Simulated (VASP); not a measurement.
# A few sheets of ScClO in VASP

How does a few sheets of ScClO behave as a surface?

Program: VASP 6.6.1. Level of theory: r2SCAN; plane waves and PAW (Cl, Sc_sv, O). Results are calculated unless marked as measured.

### Step 1. The starting structure

The cell holds 12 atoms: 4 Cl, 4 Sc and 4 O. Cell: a = 3.571 Å, b = 3.571 Å, c = 28.102 Å, α = 90.0°, β = 90.0°, γ = 90.0°. It derives from ScClO. a few sheets cut from a layered arrangement of the crystal. Vacuum lies along c.

### Step 2. Relaxing the slab

All atoms relax at the fixed cell.

Contents of INCAR:

```
SYSTEM = ScClO
PREC = Normal
ENCUT = 400
EDIFF = 1E-05
NELM = 120
ISMEAR = 0
SIGMA = 0.05
LREAL = .FALSE.
ALGO = Normal
METAGGA = R2SCAN
LASPH = .TRUE.
NBANDS = 60
LORBIT = 11
LWAVE = .FALSE.
LCHARG = .FALSE.
KPAR = 4
IBRION = 2
NSW = 40
ISIF = 2
EDIFFG = -0.03
POTIM = 0.4
MAXMIX = 40
IDIPOL = 3
LDIPOL = .TRUE.
DIPOL = 0.5 0.5 0.5
```

Contents of POSCAR:

```
ScClO
1.0
    3.5713700000      0.0000000000      0.0000000000
    0.0000000000      3.5713700000      0.0000000000
    0.0000000000      0.0000000000     28.1015024813
Cl Sc O
4 4 4
Direct
    0.5000000000      0.0000000000      0.7331103560
    0.0000000000      0.5000000000      0.5500108050
    0.5000000000      0.0000000000      0.4499891950
    0.0000000000      0.5000000000      0.2668896440
    0.0000000000      0.5000000000      0.6796582130
    0.5000000000      0.0000000000      0.6034629480
    0.0000000000      0.5000000000      0.3965370520
    0.5000000000      0.0000000000      0.3203417870
    0.0000000000      0.0000000000      0.6415605800
    0.5000000000      0.5000000000      0.6415605800
    0.0000000000      0.0000000000      0.3584394200
    0.5000000000      0.5000000000      0.3584394200
```

Contents of KPOINTS:

```
Automatic mesh
0
Gamma
7 7 1
0 0 0
```

PAW data sets: Cl, Sc_sv and O (PBE family, release 64).

Run with:

```bash
$ mpirun -np 4 vasp_std
```

The log of the run:

```text
[banner, memory and clock lines left out]
running    4 mpi-ranks, on    1 nodes
 distrk:  each k-point on    1 cores,    4 groups
 distr:  one band on    1 cores,    1 groups

 POSCAR found type information on POSCAR ClScO
 POSCAR found :  3 types and      12 ions
|                                                                             |
|               ----> ADVICE to this user running VASP <----                  |
|                                                                             |
|     You enforced a specific xc type in the INCAR file but a different       |
|     [... a line on the potential file left out ...]
|     I HOPE YOU KNOW WHAT YOU ARE DOING!                                     |
|                                                                             |

 LDA part: xc-table for (None), standard interpolation
 POSCAR, INCAR and KPOINTS ok, starting setup
 FFT: planning ... GRIDC
 FFT: planning ... GRID_SOFT
 FFT: planning ... GRID
 WAVECAR not read
 entering main loop
       N       E                     dE             d eps       ncg     rms          rms(c)
DAV:   1     0.155133766929E+04    0.15513E+04   -0.38335E+04  1376   0.122E+03
DAV:   2     0.182325011977E+03   -0.13690E+04   -0.13364E+04  1384   0.522E+02
DAV:   3    -0.148049989702E+03   -0.33038E+03   -0.31427E+03  2080   0.231E+02
DAV:   4    -0.177285178956E+03   -0.29235E+02   -0.29091E+02  1920   0.893E+01
DAV:   5    -0.178183614554E+03   -0.89844E+00   -0.89506E+00  1920   0.221E+01    0.306E+01
DAV:   6    -0.130870863655E+03    0.47313E+02   -0.68672E+01  1840   0.646E+01    0.105E+01
DAV:   7    -0.131816287956E+03   -0.94542E+00   -0.14824E+01  1952   0.198E+01    0.747E+00
DAV:   8    -0.132096973666E+03   -0.28069E+00   -0.80481E+00  1836   0.157E+01    0.508E+00
DAV:   9    -0.131660063073E+03    0.43691E+00   -0.44046E+00  1848   0.120E+01    0.166E+00
DAV:  10    -0.131647578567E+03    0.12485E-01   -0.28438E-01  1864   0.365E+00    0.600E-01
DAV:  11    -0.131644312621E+03    0.32659E-02   -0.40100E-02  1864   0.128E+00    0.173E-01
DAV:  12    -0.131645777257E+03   -0.14646E-02   -0.29049E-03  1928   0.385E-01    0.871E-02
DAV:  13    -0.131646926437E+03   -0.11492E-02   -0.93846E-04  1896   0.184E-01    0.451E-02
DAV:  14    -0.131647448038E+03   -0.52160E-03   -0.30137E-04  1616   0.980E-02    0.255E-02
DAV:  15    -0.131647959502E+03   -0.51146E-03   -0.14018E-04  1448   0.615E-02    0.259E-02
DAV:  16    -0.131648168725E+03   -0.20922E-03   -0.10941E-04  1536   0.596E-02    0.846E-03
DAV:  17    -0.131648232581E+03   -0.63856E-04   -0.13974E-05   936   0.348E-02    0.126E-02
DAV:  18    -0.131648258053E+03   -0.25472E-04   -0.91187E-06   936   0.397E-02    0.123E-02
DAV:  19    -0.131648279390E+03   -0.21337E-04   -0.11657E-05  1040   0.213E-02    0.484E-03
DAV:  20    -0.131648288019E+03   -0.86295E-05   -0.49757E-06   912   0.200E-02
   1 F= -.13164829E+03 E0= -.13164829E+03  d E =-.131648E+03
 curvature:   0.00 expect dE= 0.000E+00 dE for cont linesearch  0.000E+00
 trial: gam= 0.00000 g(F)=  0.115E-01 g(S)=  0.000E+00 ort = 0.000E+00 (trialstep = 0.100E+01)
 search vector abs. value=  0.115E-01
 bond charge predicted
       N       E                     dE             d eps       ncg     rms          rms(c)
DAV:   1    -0.131632078062E+03    0.16201E-01   -0.12376E+00  1480   0.146E+01    0.477E-01
DAV:   2    -0.131655336423E+03   -0.23258E-01   -0.26210E-01  1672   0.275E+00    0.236E-01
DAV:   3    -0.131655781281E+03   -0.44486E-03   -0.84430E-03  1816   0.783E-01    0.156E-01
DAV:   4    -0.131655795261E+03   -0.13981E-04   -0.27458E-03  1888   0.274E-01    0.144E-01
DAV:   5    -0.131656122711E+03   -0.32745E-03   -0.37457E-04  1584   0.124E-01    0.738E-02
DAV:   6    -0.131656170210E+03   -0.47499E-04   -0.24943E-04  1544   0.795E-02    0.419E-02
DAV:   7    -0.131656096646E+03    0.73564E-04   -0.40521E-05  1292   0.419E-02    0.293E-02
DAV:   8    -0.131656098283E+03   -0.16363E-05   -0.16460E-05   964   0.339E-02
   2 F= -.13165610E+03 E0= -.13165610E+03  d E =-.781026E-02
[...]
3 F= -.13165721E+03 E0= -.13165721E+03  d E =-.892538E-02
[...]
4 F= -.13165723E+03 E0= -.13165723E+03  d E =-.893777E-02
[...]
5 F= -.13166037E+03 E0= -.13166037E+03  d E =-.314052E-02
[...]
6 F= -.13166234E+03 E0= -.13166234E+03  d E =-.511776E-02
[...]
7 F= -.13166264E+03 E0= -.13166264E+03  d E =-.294542E-03
[...]
8 F= -.13166297E+03 E0= -.13166297E+03  d E =-.623334E-03
 curvature:  -0.02 expect dE=-0.128E-04 dE for cont linesearch -0.260E-05
 ZBRENT: interpolating
 opt :   0.7615  next Energy=  -131.663078 (dE=-0.735E-03)
 bond charge predicted
       N       E                     dE             d eps       ncg     rms          rms(c)
DAV:   1    -0.131662863810E+03    0.98986E-04   -0.41622E-02  1524   0.147E+00    0.729E-02
DAV:   2    -0.131662913375E+03   -0.49564E-04   -0.25956E-03  1752   0.385E-01    0.369E-02
DAV:   3    -0.131662914957E+03   -0.15822E-05   -0.26029E-04  1832   0.953E-02    0.804E-03
DAV:   4    -0.131662906649E+03    0.83078E-05   -0.56963E-06   896   0.232E-02
   9 F= -.13166291E+03 E0= -.13166291E+03  d E =-.563104E-03
 curvature:  -0.94 expect dE=-0.122E-03 dE for cont linesearch -0.270E-07
 trial: gam=-0.10003 g(F)=  0.131E-03 g(S)=  0.000E+00 ort = 0.137E-04 (trialstep = 0.977E+00)
 search vector abs. value=  0.193E-03
 reached required accuracy - stopping structural energy minimisation
```

Elapsed: 9.3 min, on 4 MPI ranks of AMD EPYC 7R43, shared host; peak memory 1 GiB.

Lines that name or quote the potential files are left out of all logs, and their timing lines are given in words.

OUTCAR, selected parts (step 2):

```text
ion  position               nearest neighbor table
   1  0.500  0.000  0.733-   5 2.94   5 2.94   5 2.94   5 2.94
   2  0.000  0.500  0.550-   6 2.94   6 2.94   6 2.94   6 2.94
   3  0.500  0.000  0.450-   7 2.94   7 2.94   7 2.94   7 2.94
   4  0.000  0.500  0.267-   8 2.94   8 2.94   8 2.94   8 2.94
   5  0.000  0.500  0.680-   9 2.08  10 2.08   9 2.08  10 2.08   1 2.94   1 2.94   1 2.94   1 2.94
                             6 3.31   6 3.31   6 3.31   6 3.31
   6  0.500  0.000  0.603-   9 2.08  10 2.08  10 2.08   9 2.08   2 2.94   2 2.94   2 2.94   2 2.94
                             5 3.31   5 3.31   5 3.31   5 3.31
   7  0.000  0.500  0.397-  11 2.08  12 2.08  11 2.08  12 2.08   3 2.94   3 2.94   3 2.94   3 2.94
                             8 3.31   8 3.31   8 3.31   8 3.31
   8  0.500  0.000  0.320-  11 2.08  12 2.08  12 2.08  11 2.08   4 2.94   4 2.94   4 2.94   4 2.94
                             7 3.31   7 3.31   7 3.31   7 3.31
   9  0.000  0.000  0.642-   6 2.08   6 2.08   5 2.08   5 2.08
  10  0.500  0.500  0.642-   6 2.08   6 2.08   5 2.08   5 2.08
  11  0.000  0.000  0.358-   7 2.08   7 2.08   8 2.08   8 2.08
  12  0.500  0.500  0.358-   7 2.08   7 2.08   8 2.08   8 2.08

  LATTYP: Found a simple tetragonal cell.
 ALAT       =     3.5713700000
 C/A-ratio  =     7.8685497390

 Subroutine GETGRP returns: Found 16 space group operations
 (whereof  8 operations were pure point group operations)

The static configuration has the point symmetry D_2d.
 The point group associated with its full space group is D_4h.

 Found     10 irreducible k-points:

   k-points           NKPTS =     10   k-points in BZ     NKDIM =     10   number of bands    NBANDS=     60

   dimension x,y,z NGX =    18 NGY =   18 NGZ =  140
   dimension x,y,z NGXF=    36 NGYF=   36 NGZF=  280

   ENCUT  =  400.0 eV  29.40 Ry    5.42 a.u.   5.82  5.82 45.83*2*pi/ulx,y,z

   NELECT =      96.0000    total number of electrons

 k-points in reciprocal lattice and weights: Automatic mesh
   0.00000000  0.00000000  0.00000000       0.020
   0.14285714  0.00000000  0.00000000       0.082
   0.28571429  0.00000000  0.00000000       0.082
   0.42857143  0.00000000  0.00000000       0.082
   0.14285714  0.14285714  0.00000000       0.082
   0.28571429  0.14285714  0.00000000       0.163
   0.42857143  0.14285714  0.00000000       0.163
   0.28571429  0.28571429  0.00000000       0.082
   0.42857143  0.28571429  0.00000000       0.163
   0.42857143  0.42857143  0.00000000       0.082

 dipolmoment           0.000000      0.000000     -0.000000 electrons x Angstroem

 average (electrostatic) potential at core
       1 -99.2034       2 -99.2293       3 -99.2293       4 -99.2034       5 -56.1791
       6 -56.1722       7 -56.1722       8 -56.1791       9 -79.4682      10 -79.4682
      11 -79.4682      12 -79.4682

 E-fermi :  -2.4184

 k-point     1 :       0.0000    0.0000    0.0000
  band No.  band energies     occupation
    ...
     44      -2.8492      2.00000
     45      -2.8492      2.00000
     46      -2.8220      2.00000
     47      -2.8035      2.00000
     48      -2.8035      2.00000
     49       1.9364      0.00000
     50       1.9368      0.00000
     51       2.0678      0.00000
     52       2.1185      0.00000
     53       2.2604      0.00000
    ...

 k-point     2 :       0.1429    0.0000    0.0000
  band No.  band energies     occupation
    ...
     44      -3.0803      2.00000
     45      -3.0322      2.00000
     46      -2.9658      2.00000
     47      -2.9108      2.00000
     48      -2.8115      2.00000
     49       2.0700      0.00000
     50       2.0733      0.00000
     51       2.1181      0.00000
     52       2.1616      0.00000
     53       2.4517      0.00000
    ...

 k-point     3 :       0.2857    0.0000    0.0000
  band No.  band energies     occupation
    ...
     44      -3.1864      2.00000
     45      -3.1281      2.00000
     46      -3.1060      2.00000
     47      -3.0561      2.00000
     48      -3.0284      2.00000
     49       2.1255      0.00000
     50       2.1473      0.00000
     51       2.3175      0.00000
     52       2.3299      0.00000
     53       2.5797      0.00000
    ...

  Total       -3.8445692     -3.8445692     -2.5254889      0.0000000      0.0000000     -0.0000000
  in kB      -17.1853758    -17.1853758    -11.2890347      0.0000000      0.0000000     -0.0000000
  external PRESSURE =     -15.2199288 kB  Pullay stress =       0.0000000 kB

  energy-cutoff  :      400.00
  volume of cell :      358.43
      direct lattice vectors                 reciprocal lattice vectors
     3.571370000  0.000000000  0.000000000     0.280004592  0.000000000  0.000000000
     0.000000000  3.571370000  0.000000000     0.000000000  0.280004592  0.000000000
     0.000000000  0.000000000 28.101502481     0.000000000  0.000000000  0.035585286

 POSITION                                       TOTAL-FORCE (eV/Angst)
 -----------------------------------------------------------------------------------
      1.78568      0.00000     20.57259        -0.000000     -0.000000      0.002223
      0.00000      1.78568     15.49364        -0.000000     -0.000000     -0.019589
      1.78568      0.00000     12.60786        -0.000000      0.000000      0.019589
      0.00000      1.78568      7.52891         0.000000      0.000000     -0.002223
      0.00000      1.78568     19.08364        -0.000000     -0.000000     -0.010409
      1.78568      3.57137     16.97261         0.000000     -0.000000     -0.003224
      0.00000      1.78568     11.12889        -0.000000      0.000000      0.003224
      1.78568      3.57137      9.01786        -0.000000     -0.000000      0.010409
      0.00000      3.57137     18.02762        -0.000000      0.000000      0.024362
      1.78568      1.78568     18.02762        -0.000000      0.000000      0.024362
      0.00000      3.57137     10.07388        -0.000000      0.000000     -0.024362
      1.78568      1.78568     10.07388        -0.000000      0.000000     -0.024362
 -----------------------------------------------------------------------------------
    total drift:                                0.000000      0.000000     -0.000000

  FREE ENERGIE OF THE ION-ELECTRON SYSTEM (eV)
  ---------------------------------------------------
  free  energy   TOTEN  =      -131.6629066490 eV

  energy  without entropy=     -131.6629066490  energy(sigma->0) =     -131.66290665

 reached required accuracy - stopping structural energy minimisation

 vacuum level on the upper side and lower side of the slab         5.162         5.162

 total charge
# of ion       s       p       d       tot
------------------------------------------
    1        1.602   3.571   0.000   5.172
    2        1.603   3.571   0.000   5.174
    3        1.603   3.571   0.000   5.174
    4        1.602   3.571   0.000   5.172
    5        2.176   6.181   0.988   9.345
    6        2.176   6.182   0.989   9.347
    7        2.176   6.182   0.989   9.347
    8        2.176   6.181   0.988   9.345
    9        1.598   3.584   0.000   5.181
   10        1.598   3.584   0.000   5.181
   11        1.598   3.584   0.000   5.181
   12        1.598   3.584   0.000   5.181
--------------------------------------------------
tot         21.504  53.344   3.954  78.802

[... 3 further parts left out ...]
```

CONTCAR:

```
ScClO
   1.00000000000000
     3.5713699999999999    0.0000000000000000    0.0000000000000000
     0.0000000000000000    3.5713699999999999    0.0000000000000000
     0.0000000000000000    0.0000000000000000   28.1015024812999989
  Cl              Sc              O
     4     4     4
Direct
     0.5000000000000000    0.0000000000000000    0.7320815206835271
     0.0000000000000000    0.5000000000000000    0.5513455793143878
     0.5000000000000000    0.0000000000000000    0.4486544206856124
     0.0000000000000000    0.5000000000000000    0.2679184793164731
     0.0000000000000000    0.5000000000000000    0.6790968683222093
     0.5000000000000000    1.0000000000000000    0.6039753533403482
     0.0000000000000000    0.5000000000000000    0.3960246466596516
     0.5000000000000000    1.0000000000000000    0.3209031316777907
     0.0000000000000000    1.0000000000000000    0.6415181848434993
     0.5000000000000000    0.5000000000000000    0.6415181848434993
     0.0000000000000000    1.0000000000000000    0.3584818151565008
     0.5000000000000000    0.5000000000000000    0.3584818151565008
```

The gap is read on the k-mesh alone, so it is an upper bound where the band edges lie off the mesh. The PAW data sets were made with PBE, which is usual practice but a small mismatch for other functionals. The run keeps the 16 symmetry operations of its start, so it cannot find a distortion of lower symmetry.

The steps of the relaxation:

| step | energy less that of the first step (eV) | largest force (eV/Å) |
| --- | --- | --- |
| 1 | 0.0000 | 0.2673 |
| 2 | -0.0078 | 0.1397 |
| 3 | -0.0089 | 0.1366 |
| 4 | -0.0089 | 0.1360 |
| 5 | -0.0121 | 0.0994 |
| 6 | -0.0141 | 0.1074 |
| 7 | -0.0143 | 0.0331 |
| 8 | -0.0147 | 0.0495 |
| 9 | -0.0146 | 0.0244 |

The atoms that moved most (Å):

| atom | dx | dy | dz | length |
| --- | --- | --- | --- | --- |
| Cl3 | 0.000 | 0.000 | -0.038 | 0.038 |
| Cl2 | 0.000 | 0.000 | 0.038 | 0.038 |
| Cl4 | 0.000 | 0.000 | 0.029 | 0.029 |
| Cl1 | 0.000 | 0.000 | -0.029 | 0.029 |
| Sc5 | 0.000 | 0.000 | -0.016 | 0.016 |
| Sc8 | 0.000 | 0.000 | 0.016 | 0.016 |
| Sc7 | 0.000 | 0.000 | -0.014 | 0.014 |
| Sc6 | 0.000 | 0.000 | 0.014 | 0.014 |

The relaxed structure:

```xyz
12
Lattice="3.5714 0.0000 0.0000 0.0000 3.5714 0.0000 0.0000 0.0000 28.1015" Properties=species:S:1:pos:R:3
Cl    1.7857    0.0000   20.5726
Cl    0.0000    1.7857   15.4936
Cl    1.7857    0.0000   12.6079
Cl    0.0000    1.7857    7.5289
Sc    0.0000    1.7857   19.0836
Sc    1.7857    0.0000   16.9726
Sc    0.0000    1.7857   11.1289
Sc    1.7857    0.0000    9.0179
O     0.0000    0.0000   18.0276
O     1.7857    1.7857   18.0276
O     0.0000    0.0000   10.0739
O     1.7857    1.7857   10.0739
```

This step gave:

* electronic cycles: 80
* electrons: 96
* free energy (TOTEN): -131.6629 eV
* Fermi energy: -2.418 eV
* metallic: no
* dipole moment: 0, 0, 0 e·Å
* gap on the k-mesh: 4.591 eV
* least direct gap on the k-mesh: 4.740 eV

The run ended after 9 ionic steps, 0.015 eV below its first step, once the forces on the free atoms met EDIFFG = -0.03.

[end of part 1 of 2]

[Lines on the potential files, build, host, timing and source positions are cut from VASP's logs without a mark.]

[Logs are printed without paths, hosts, clocks, repeated set-up lines and the standing remarks that a program may print on its own settings, such as how far it seeks lower states.]

[Hosts, paths, dates, database ids (printed as entryN), source tags and the programs' standing remarks are cut or masked in the printed files.]

[Runs that stopped without an error message from VASP are left out.]

[In band tables of VASP the shares of atoms and orbitals are scaled to a sum of 1 inside the atoms' spheres.]
